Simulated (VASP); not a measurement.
# SmZn2: molecular dynamics, part 2 of 4

Wanted: temperature and structure of SmZn2 along a short trajectory. The start is a cell from a database of measured crystal structures.

VASP 6.6.1; PBEsol, 4f electrons in the core; plane waves and PAW (Sm_3, Zn).

Still holding for the runs below: The data set Sm_3 holds the 4f electrons frozen in the core, so no f bands or f moments appear. The k-mesh is coarse for a metal.

So far. Step 2 (Relax the host): The run ended after 19 ionic steps, 0.109 eV below its first step, once forces and stress met EDIFFG = -0.02. The relaxed cell has a, b, c = 4.491, 7.203, 7.297 Å (conventional setting).

## Step 3: Relax the host again, on a new basis

The volume changed by more than 5 %, so the plane waves of the start no longer fit; a second relaxation removes that error.

INCAR reads:

```
SYSTEM = SmZn2
PREC = Accurate
ENCUT = 360
EDIFF = 1E-06
NELM = 120
ISMEAR = 1
SIGMA = 0.15
LREAL = .FALSE.
ALGO = Normal
GGA = PS
NBANDS = 43
LORBIT = 11
LWAVE = .FALSE.
LCHARG = .FALSE.
KPAR = 4
IBRION = 2
NSW = 30
ISIF = 3
EDIFFG = -0.02
POTIM = 0.4
```

POSCAR reads:

```
SmZn2
1.0
   -2.2453347637      3.6012706100      3.6484010009
    2.2453347637     -3.6012706100      3.6484010009
    2.2453347637      3.6012706100     -3.6484010009
Sm Zn
2 4
Direct
    0.2068864559      0.4568864559      0.7500000000
    0.7931135441      0.5431135441      0.2500000000
    0.3939367770      0.8353733406      0.5585634364
    0.7768099042      0.8353733406      0.9414365636
    0.6060632230      0.1646266594      0.4414365636
    0.2231900958      0.1646266594      0.0585634364
```

KPOINTS reads:

```
Automatic mesh
0
Gamma
6 6 6
0 0 0
```

Potentials, in the order of the species: Sm_3 and Zn (PBE family, release 64).

On the command line:

```console
$ mpirun -np 4 vasp_std
```

What it wrote:

```text
[banner, memory and clock lines left out]
running    4 mpi-ranks, on    1 nodes
 distrk:  each k-point on    1 cores,    4 groups
 distr:  one band on    1 cores,    1 groups

 POSCAR found type information on POSCAR SmZn
 POSCAR found :  2 types and       6 ions
 [... a notice as in an earlier step ...]

 LDA part: xc-table for (Slater+PW92), standard interpolation
 POSCAR, INCAR and KPOINTS ok, starting setup
 FFT: planning ... GRIDC
 FFT: planning ... GRID_SOFT
 FFT: planning ... GRID
 WAVECAR not read
 entering main loop
       N       E                     dE             d eps       ncg     rms          rms(c)
DAV:   1     0.509097781368E+03    0.50910E+03   -0.27230E+04  3956   0.165E+03
DAV:   2     0.161625850360E+02   -0.49294E+03   -0.48282E+03  3956   0.409E+02
DAV:   3    -0.193305956128E+02   -0.35493E+02   -0.34972E+02  4520   0.124E+02
DAV:   4    -0.200835518686E+02   -0.75296E+00   -0.74667E+00  4533   0.166E+01
DAV:   5    -0.200922673385E+02   -0.87155E-02   -0.87071E-02  4658   0.159E+00    0.900E+00
DAV:   6    -0.189114622516E+02    0.11808E+01   -0.94645E+00  4885   0.378E+01    0.547E+00
DAV:   7    -0.188106518325E+02    0.10081E+00   -0.90693E-01  4780   0.996E+00    0.272E+00
DAV:   8    -0.187883686042E+02    0.22283E-01   -0.63777E-02  4647   0.164E+00    0.383E-01
DAV:   9    -0.187857568068E+02    0.26118E-02   -0.97001E-03  4805   0.105E+00    0.885E-02
DAV:  10    -0.187856897980E+02    0.67009E-04   -0.11531E-03  4677   0.178E-01    0.293E-02
DAV:  11    -0.187856953383E+02   -0.55403E-05   -0.14388E-04  4496   0.942E-02    0.141E-02
DAV:  12    -0.187856954104E+02   -0.72014E-07   -0.14667E-05  4716   0.433E-02    0.388E-03
DAV:  13    -0.187856946565E+02    0.75382E-06   -0.29965E-06  3606   0.185E-02
   1 F= -.18785695E+02 E0= -.18786635E+02  d E =-.187857E+02
 curvature:   0.00 expect dE= 0.000E+00 dE for cont linesearch  0.000E+00
 trial: gam= 0.00000 g(F)=  0.739E-05 g(S)=  0.288E-03 ort = 0.000E+00 (trialstep = 0.100E+01)
 search vector abs. value=  0.295E-03
 bond charge predicted
       N       E                     dE             d eps       ncg     rms          rms(c)
DAV:   1    -0.187905371391E+02   -0.48417E-02   -0.74551E-02  4494   0.279E+00    0.481E-01
DAV:   2    -0.187865385808E+02    0.39986E-02   -0.20756E-02  4533   0.168E+00    0.161E-01
DAV:   3    -0.187860287928E+02    0.50979E-03   -0.11144E-03  4723   0.329E-01    0.849E-02
DAV:   4    -0.187858730889E+02    0.15570E-03   -0.23700E-04  5031   0.105E-01    0.201E-02
DAV:   5    -0.187858615022E+02    0.11587E-04   -0.43744E-05  4819   0.365E-02    0.356E-03
DAV:   6    -0.187858612629E+02    0.23933E-06   -0.63807E-06  4109   0.177E-02
   2 F= -.18785861E+02 E0= -.18786821E+02  d E =-.166606E-03
 trial-energy change:   -0.000167  1 .order   -0.000183   -0.000295   -0.000071
 step:   1.3185(harm=  1.3185)  dis= 0.00024  next Energy=   -18.785889 (dE=-0.194E-03)
 reached required accuracy - stopping structural energy minimisation
```

Run time: 25 s. Hardware: 4 MPI ranks of Intel Xeon 6975P-C (Granite Rapids), shared host; peak memory 1.1 GiB; 96 s of CPU time.

Parts of OUTCAR (step 3):

```text
  LATTYP: Found a body centered orthorhombic cell.
 ALAT       =     4.4906695274
 B/A-ratio  =     1.6038902832
 C/A-ratio  =     1.6248806458

 Found     46 irreducible k-points:

   ENCUT  =  360.0 eV  26.46 Ry    5.14 a.u.   8.66  8.66  8.66*2*pi/ulx,y,z

   NELECT =      70.0000    total number of electrons

 E-fermi :   3.0147

 k-point     1 :       0.0000    0.0000    0.0000
  band No.  band energies     occupation
    ...
     32       1.4291      2.00000
     33       1.7404      2.00000
     34       1.9878      2.00000
     35       2.0187      2.00000
     36       2.6647      2.00472
     37       3.9801     -0.00000
     38       4.9647     -0.00000
     39       5.9358     -0.00000
     40       6.3052      0.00000
     41       6.8864      0.00000
    ...

 k-point     2 :       0.1667   -0.0000    0.0000
  band No.  band energies     occupation
    ...
     32       1.6228      2.00000
     33       1.7724      2.00000
     34       2.2803      2.00000
     35       2.2909      2.00000
     36       2.6168      2.00114
     37       3.7456     -0.00000
     38       5.5699     -0.00000
     39       5.6442     -0.00000
     40       5.7147     -0.00000
     41       6.7855      0.00000
    ...

  Total        0.0032323      0.0457964      0.0273928      0.0000000      0.0000000      0.0000000
  in kB        0.0437855      0.6203658      0.3710668      0.0000000      0.0000000      0.0000000
  external PRESSURE =       0.3450727 kB  Pullay stress =       0.0000000 kB

  energy-cutoff  :      360.00
  volume of cell :      118.28
      direct lattice vectors                 reciprocal lattice vectors
    -2.246485373  3.604651520  3.651466957     0.000000000  0.138709664  0.136931268
     2.246485373 -3.604651520  3.651466957     0.222569889  0.000000000  0.136931268
     2.246485373  3.604651520 -3.651466957     0.222569889  0.138709664  0.000000000

 POSITION                                       TOTAL-FORCE (eV/Angst)
 -----------------------------------------------------------------------------------
      2.24649      1.80233     -0.31503        -0.000000     -0.000000      0.000791
      0.00000      1.80233      3.96650         0.000000     -0.000000     -0.000791
      2.24649      0.42236      2.44903        -0.000000      0.002763     -0.003066
      2.24649      3.18230      2.44903        -0.000000     -0.002763     -0.003066
      0.00000      3.18230      1.20244         0.000000     -0.002763      0.003066
     -0.00000      0.42236      1.20244         0.000000      0.002763      0.003066
 -----------------------------------------------------------------------------------
    total drift:                               -0.000000      0.000000     -0.000000

  FREE ENERGIE OF THE ION-ELECTRON SYSTEM (eV)
  ---------------------------------------------------
  free  energy   TOTEN  =       -18.7858612629 eV

  energy  without entropy=      -18.7887410292  energy(sigma->0) =      -18.78682118

 total charge
# of ion       s       p       d       tot
------------------------------------------
    1        2.164   5.931   0.962   9.056
    2        2.164   5.931   0.962   9.056
    3        0.659   0.514   9.681  10.854
    4        0.659   0.514   9.681  10.854
    5        0.659   0.514   9.681  10.854
    6        0.659   0.514   9.681  10.854
--------------------------------------------------
tot          6.963  13.919  40.646  61.528

[... 5 parts as in an earlier step ...]

[... 7 further parts left out ...]
```

CONTCAR:

```
SmZn2
   1.00000000000000
    -2.2464853730386687    3.6046515197411750    3.6514669565939988
     2.2464853730386687   -3.6046515197411750    3.6514669565939988
     2.2464853730386687    3.6046515197411750   -3.6514669565939988
  Sm              Zn
     2     4
Direct
     0.2068619810270917    0.4568619810270916    0.7500000000000000
     0.7931380189729084    0.5431380189729084    0.2500000000000000
     0.3939337877731228    0.8353489758834576    0.5585848118896652
     0.7767641639937923    0.8353489758834576    0.9414151881103348
     0.6060662122268772    0.1646510241165424    0.4414151881103348
     0.2232358360062077    0.1646510241165424    0.0585848118896652
```

Little changed from the start: no atom moved by 0.005 Å and no cell edge by 0.1 %.

Numbers from this step:

| Property | Result |
| --- | --- |
| electronic cycles | 19 |
| free energy (TOTEN) | -18.79 eV |
| energy at zero smearing | -18.79 eV |
| Fermi energy | 3.015 eV |

The run ended after 2 ionic steps, 0.000 eV below its first step, once forces and stress met EDIFFG = -0.02.

(Part 2 of 4 ends here.)

[Lines on the potential files, build, host, timing and source positions are cut from VASP's logs without a mark.]

[Logs are printed without paths, hosts, clocks, repeated set-up lines and the standing remarks that a program may print on its own settings, such as how far it seeks lower states.]

[Hosts, paths, dates, database ids (printed as entryN), source tags and the programs' standing remarks are cut or masked in the printed files.]

[Runs that stopped without an error message from VASP are left out.]
